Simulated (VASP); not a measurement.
# Na3Hg (R-3m) in VASP: single point with r2SCAN+D3(BJ)

Aim: the single point of Na3Hg with r2SCAN+D3(BJ).

All numbers are computed with VASP 6.6.1; they aren't measurements. Logs are shortened: lines on timing, memory, paths and dates and some standing lists are left out, and cuts for length are marked.

## Step 1: The cell of the first run

It takes space group R-3m (No. 166, trigonal). Conventional cell: a = 5.306 Å, b = 5.306 Å, c = 13.032 Å, α = 90.00°, β = 90.00°, γ = 120.00°. Na (site symmetry -3m) has 8 Na at 3.25 to 3.26 Å and 6 Hg at 3.76 Å within 4.3 Å. Within 4.3 Å of Na (site symmetry 3m) lie 4 Hg at 3.25 to 3.26 Å and 10 Na at 3.25 to 3.76 Å. Hg (site symmetry -3m) has 14 Na at 3.25 to 3.76 Å within 4.3 Å.

## Step 2: Single point, r2SCAN+D3(BJ)

Input file POSCAR:

```
Na3Hg
1.0
    2.6529815986      1.5316998046      4.3439661799
   -2.6529815986      1.5316998046      4.3439661799
    0.0000000000     -3.0633991156      4.3439663539
Na Hg
3 1
Direct
    0.5000000000      0.5000000000      0.5000000000
    0.2500296094      0.2500296094      0.2500296094
    0.7499703906      0.7499703906      0.7499703906
    0.0000000000      0.0000000000      0.0000000000
```

Input file INCAR.step1:

```
  ALGO = Normal
  EDIFF = 1E-4
  ENCUT = 520
  GGA = PE
  ISMEAR = -1
  LASPH = T
  LCHARG = F
  LREAL = F
  LWAVE = T
  NBANDS = 24
  NELM = 80
  PREC = Accurate
  SIGMA = 0.02
```

Input file INCAR.step2:

```
  ALGO = Normal
  EDIFF = 1E-6
  ENCUT = 520
  ISIF = 2
  ISMEAR = -1
  ISTART = 1
  IVDW = 12
  LASPH = T
  LCHARG = F
  LMIXTAU = T
  LREAL = F
  LWAVE = F
  METAGGA = R2SCAN
  NBANDS = 24
  NELM = 80
  PREC = Accurate
  SIGMA = 0.02
  VDW_A1 = 0.49484001
  VDW_A2 = 5.73083694
  VDW_S6 = 1.0
  VDW_S8 = 0.78981345
```

Input file KPOINTS:

```
k-points
0
Gamma
  6 6 6
```

Potentials or basis: VASP PAW PBE potentials, release 64 (Na_pv, Hg).

Run with:

```console
> cat potpaw_PBE.64/Na_pv/POTCAR potpaw_PBE.64/Hg/POTCAR > POTCAR
> cp INCAR.step1 INCAR
> mpirun -np 1 vasp_std > vasp.out
> cp INCAR.step2 INCAR
> mpirun -np 1 vasp_std > vasp.out
```

OUTCAR:

```text
EDIFF = 1E-6
   ENCUT = 520
   ISIF = 2
   ISMEAR = -1
   ISTART = 1
   IVDW = 12
   LASPH = T
   LREAL = F
   METAGGA = R2SCAN
   NELM = 80
   PREC = Accurate
 IVDW          = 12

 ion  position               nearest neighbor table
   1  0.500  0.500  0.500-
   2  0.250  0.250  0.250-   4 3.25   4 3.25   4 3.25   4 3.26
   3  0.750  0.750  0.750-   4 3.25   4 3.25   4 3.25   4 3.26
   4  0.000  0.000  0.000-   3 3.25   2 3.25   3 3.25   3 3.25   2 3.25   2 3.25   3 3.26   2 3.26

  LATTYP: Found a trigonal (rhomboedric) cell.
 ALAT       =     5.3154922468
 COS(alpha) =     0.5017910869

  Lattice vectors:

 A1 = (   2.6529815986,   1.5316998046,   4.3439661799)
 A2 = (  -2.6529815986,   1.5316998046,   4.3439661799)
 A3 = (   0.0000000000,  -3.0633991156,   4.3439663539)

Analysis of symmetry for initial positions (statically):
=====================================================================
 Subroutine PRICEL returns:
 Original cell was already a primitive cell.

 Routine SETGRP: Setting up the symmetry group for a
 trigonal (rhombohedral) supercell.

 Subroutine GETGRP returns: Found 12 space group operations
 (whereof 12 operations were pure point group operations)
 out of a pool of 12 trial point group operations.

The static configuration has the point symmetry D_3d.

Analysis of symmetry for dynamics (positions and initial velocities):
=====================================================================
 Subroutine PRICEL returns:
 Original cell was already a primitive cell.

 Routine SETGRP: Setting up the symmetry group for a
 trigonal (rhombohedral) supercell.

 Subroutine GETGRP returns: Found 12 space group operations
 (whereof 12 operations were pure point group operations)
 out of a pool of 12 trial point group operations.

The dynamic configuration has the point symmetry D_3d.

 Subroutine INISYM returns: Found 12 space group operations
 (whereof 12 operations are pure point group operations),
 and found     1 'primitive' translations

----------------------------------------------------------------------------------------

                                     Primitive cell

  volume of cell :     105.9121

  direct lattice vectors                    reciprocal lattice vectors
     2.652981599  1.531699805  4.343966180     0.188467195  0.108811589  0.076734785
    -2.652981599  1.531699805  4.343966180    -0.188467195  0.108811589  0.076734785
     0.000000000 -3.063399116  4.343966354     0.000000000 -0.217623169  0.076734797

  length of vectors
     5.315492247  5.315492247  5.315492247     0.230755439  0.230755439  0.230755439

  position of ions in fractional coordinates (direct lattice)
     0.500000000  0.500000000  0.500000000
     0.250029609  0.250029609  0.250029609
     0.749970391  0.749970391  0.749970391
     0.000000000  0.000000000  0.000000000

  ion indices of the primitive-cell ions
   primitive index   ion index
                 1           1
                 2           2
                 3           3
                 4           4

----------------------------------------------------------------------------------------

 KPOINTS: k-points

Automatic generation of k-mesh.
 Grid dimensions read from file:
 generate k-points for:    6    6    6

 Generating k-lattice:

  Cartesian coordinates                     Fractional coordinates (reciprocal lattice)
     0.031411199  0.018135265  0.012789131     0.166666667  0.000000000  0.000000000
    -0.031411199  0.018135265  0.012789131     0.000000000  0.166666667  0.000000000
     0.000000000 -0.036270528  0.012789133     0.000000000  0.000000000  0.166666667

  Length of vectors
     0.038459240  0.038459240  0.038459240

  Shift w.r.t. Gamma in fractional coordinates (k-lattice)
     0.000000000  0.000000000  0.000000000

 Subroutine IBZKPT returns following result:
 ===========================================

 Found     32 irreducible k-points:

 Following reciprocal coordinates:
            Coordinates               Weight
  0.000000  0.000000  0.000000      1.000000
  0.166667 -0.000000  0.000000      6.000000
  0.333333  0.000000 -0.000000      6.000000
  0.500000  0.000000  0.000000      3.000000
  0.166667  0.166667  0.000000      6.000000
  0.333333  0.166667  0.000000     12.000000
[... 16 lines left out ...]
  0.500000  0.500000  0.166667      6.000000
 -0.333333  0.500000  0.166667     12.000000
 [... further k-points ...]
   k-points           NKPTS =     32   k-points in BZ     NKDIM =     32   number of bands    NBANDS=     24
   number of dos      NEDOS =    301   number of ions     NIONS =      4
   total plane-waves  NPLWV =  64000
   dimension x,y,z NGX =    40 NGY =   40 NGZ =   40
   dimension x,y,z NGXF=    80 NGYF=   80 NGZF=   80
   ions per type =               3   1
   NGX,Y,Z   is equivalent  to a cutoff of  12.51, 12.51, 12.51 a.u.
   NGXF,Y,Z  is equivalent  to a cutoff of  25.02, 25.02, 25.02 a.u.
 SYSTEM =  unknown system
   PREC   = accura    normal or accurate (medium, high low for compatibility)
   ISTART =      1    job   : 0-new  1-cont  2-samecut
   ICHARG =      0    charge: 1-file 2-atom 10-const
   ISPIN  =      1    spin polarized calculation?
   LNONCOLLINEAR =      F non collinear calculations
   LSORBIT =      F    spin-orbit coupling
   LASPH  =      T    aspherical Exc in radial PAW
   ENCUT  =  520.0 eV  38.22 Ry    6.18 a.u.   9.88  9.88  9.88*2*pi/ulx,y,z
   NELM   =     80;   NELMIN=  2; NELMDL=  0     # of ELM steps
   EDIFF  = 0.1E-05   stopping-criterion for ELM
   LREAL  =      F    real-space projection
   EDIFFG = 0.1E-04   stopping-criterion for IOM
   NSW    =      0    number of steps for IOM
   IBRION =     -1    ionic relax: 0-MD 1-quasi-New 2-CG
   NFREE  =      0    steps in history (QN), initial steepest desc. (CG)
   ISIF   =      2    stress and relaxation
   ISYM   =      2    0-nonsym 1-usesym 2-fastsym
   POTIM  = 0.5000    time-step for ionic-motion
   TEBEG  =    0.0;   TEEND  =   0.0 temperature during run
   PSTRESS=    0.0 pullay stress
   NELECT =      33.0000    total number of electrons
   NUPDOWN=      -1.0000    fix difference up-down
   EMIN   =  10.00;   EMAX   =-10.00  energy-range for DOS
   EFERMI =   0.00;   METHOD = LEGACY
   ISMEAR =    -1;   SIGMA  =   0.02  broadening in eV -4-tet -1-fermi 0-gaus
   EFERMI_NEDOS =   21; number of points for ismear=-14 and -15
   IALGO  =     38    algorithm
   IMIX   =      4    mixing-type and parameters
     AMIX     =   0.40;   BMIX     =  1.00
     AMIX_MAG =   1.60;   BMIX_MAG =  1.00
  volume/ion in A,a.u.               =      26.48       178.68
  Fermi-wavevector in a.u.,A,eV,Ry     =   1.109850  2.097312 16.759209  1.231767
  Thomas-Fermi vector in A             =   2.246395
   LORBIT       =      0    0 simple, 1 ext, 2 COOP (PROOUT), +10 PAW based schemes
   METAGGA = R2SCAN    functional components
   LHFCALC =     F    Hartree Fock is set to
   AEXX    =    0.0000 exact exchange contribution
   IVDW    =    12    specifies the selected vdW correction
   LEPSILON=     F    determine dielectric tensor
   LRPA    =     F    only Hartree local field effects (RPA)
 non-spin polarized calculation
  energy-cutoff  :      520.00
  volume of cell :      105.91
 maximum number of plane-waves:      2874
   NGX = 19   NGY = 19   NGZ = 19

 number of electron      33.0000000 magnetization

 Free energy of the ion-electron system (eV)
  ---------------------------------------------------
  ext. energy  EPLUGINS =         0.00000000
  ---------------------------------------------------
  free energy    TOTEN  =       -60.57539851 eV

  energy without entropy =      -60.56974338  energy(sigma->0) =      -60.57257095

 E-fermi :   1.7209     XC(G=0):  -8.6703

 val. band max:        1.3543157852   @ k =  -0.1667   0.3333   0.1667
 cond. band min:       1.7282619243   @ k =   0.5000   0.1667   0.1667
 fundamental gap:      0.3739461390
 Fermi energy:         1.7209439380

 k-point     1 :       0.0000    0.0000    0.0000
  band No.  band energies     occupation
      1     -24.5554      2.00000
      2     -24.5554      2.00000
      3     -24.5553      2.00000
      4     -24.1280      2.00000
      5     -24.1280      2.00000
      6     -24.1280      2.00000
[... 16 lines left out ...]
     23       7.8538      0.00000
     24       7.8543      0.00000

 k-point     2 :       0.1667   -0.0000    0.0000
  band No.  band energies     occupation
      1     -24.5556      2.00000
      2     -24.5555      2.00000
      3     -24.5555      2.00000
      4     -24.1268      2.00000
      5     -24.1268      2.00000
      6     -24.1264      2.00000
[... 16 lines left out ...]
     23       6.7354      0.00000
     24       7.0125      0.00000

 k-point     3 :       0.3333    0.0000   -0.0000
  band No.  band energies     occupation
      1     -24.5560      2.00000
      2     -24.5560      2.00000
      3     -24.5558      2.00000
      4     -24.1236      2.00000
      5     -24.1236      2.00000
      6     -24.1231      2.00000
[... 16 lines left out ...]
     23       7.8404      0.00000
     24       7.8716      0.00000
[... 514 lines left out ...]
 k-point    23 :       0.5000    0.5000    0.1667
  band No.  band energies     occupation
      1     -24.5571      2.00000
      2     -24.5570      2.00000
      3     -24.5549      2.00000
      4     -24.1309      2.00000
      5     -24.1263      2.00000
      6     -24.1258      2.00000
[... 16 lines left out ...]
     23       9.4079      0.00000
     24      10.0470      0.00000

 k-point    24 :      -0.3333    0.5000    0.1667
  band No.  band energies     occupation
      1     -24.5574      2.00000
      2     -24.5566      2.00000
      3     -24.5552      2.00000
      4     -24.1319      2.00000
      5     -24.1279      2.00000
      6     -24.1228      2.00000
[... 16 lines left out ...]
     23       9.7961      0.00000
     24      10.7608      0.00000

 [... further k-points ...]

------------------------ aborting loop because EDIFF is reached ----------------------------------------

 Edisp (eV)   -0.46223

 E8    (eV) :    -0.1762

  FORCE on cell =-STRESS in cart. coord.  units (eV):
  Direction    XX          YY          ZZ          XY          YZ          ZX
  --------------------------------------------------------------------------------------
  -------------------------------------------------------------------------------------
  Total      -0.16182    -0.16182    -0.15713     0.00000     0.00000     0.00000
  in kB      -2.44789    -2.44789    -2.37692     0.00000     0.00000     0.00000
  external pressure =       -2.42 kB  Pullay stress =        0.00 kB

 VOLUME and BASIS-vectors are now :
 -----------------------------------------------------------------------------
  energy-cutoff  :      520.00
  volume of cell :      105.91
      direct lattice vectors                 reciprocal lattice vectors
     2.652981599  1.531699805  4.343966180     0.188467195  0.108811589  0.076734785
    -2.652981599  1.531699805  4.343966180    -0.188467195  0.108811589  0.076734785
     0.000000000 -3.063399116  4.343966354     0.000000000 -0.217623169  0.076734797

 POSITION                                       TOTAL-FORCE (eV/Angst)
 -----------------------------------------------------------------------------------
      0.00000      0.00000      6.51595        -0.000000     -0.000000      0.000000
      0.00000      0.00000      3.25836        -0.000000      0.000000      0.001897
      0.00000      0.00000      9.77354        -0.000000     -0.000000     -0.001897
      0.00000      0.00000      0.00000         0.000000     -0.000000      0.000000
 -----------------------------------------------------------------------------------
    total drift:                                0.000000     -0.000000      0.000000

  FREE ENERGIE OF THE ION-ELECTRON SYSTEM (eV)
  ---------------------------------------------------
  free  energy   TOTEN  =       -61.0376236083 eV

  energy  without entropy=      -61.0319684867  energy(sigma->0) =      -61.03479605
```

Wall time 3.4 min (1 thread of Intel Xeon 8481C, shared host); peak memory 0.3 GiB.

Results:

| Item | Value |
| --- | --- |
| Free energy | -61.0376 eV |
| Pressure | -0.2 GPa |
| Band gap on the k mesh | zero (an odd number of electrons rules out a gap without spin polarisation) |
| Dispersion energy per atom | -0.116 eV |

Levels at points of the mesh, in eV from the Fermi level:
```tsv
k point	band 13	band 14	band 15	band 16	band 17	band 18	band 19	band 20
(0.00, 0.00, 0.00)	-7.57	-7.57	-6.44	1.95	1.97	1.97	2.25	4.25
(0.50, 0.00, 0.00)	-7.56	-7.55	-5.32	-2.48	1.41	1.42	2.83	3.49
(0.50, 0.50, 0.00)	-7.56	-7.54	-4.98	-1.91	0.07	0.09	0.97	2.75
(0.50, 0.50, 0.50)	-7.55	-7.55	-5.33	-2.48	1.42	1.42	2.85	3.52
```

Caveat: three body term missing; the PAW data sets were made with another functional, which shifts forces and pressure a little; spin-orbit coupling is left out, which moves the levels of the heavy elements.

The gap in the log of VASP goes by the Fermi energy; the results here count the filled bands.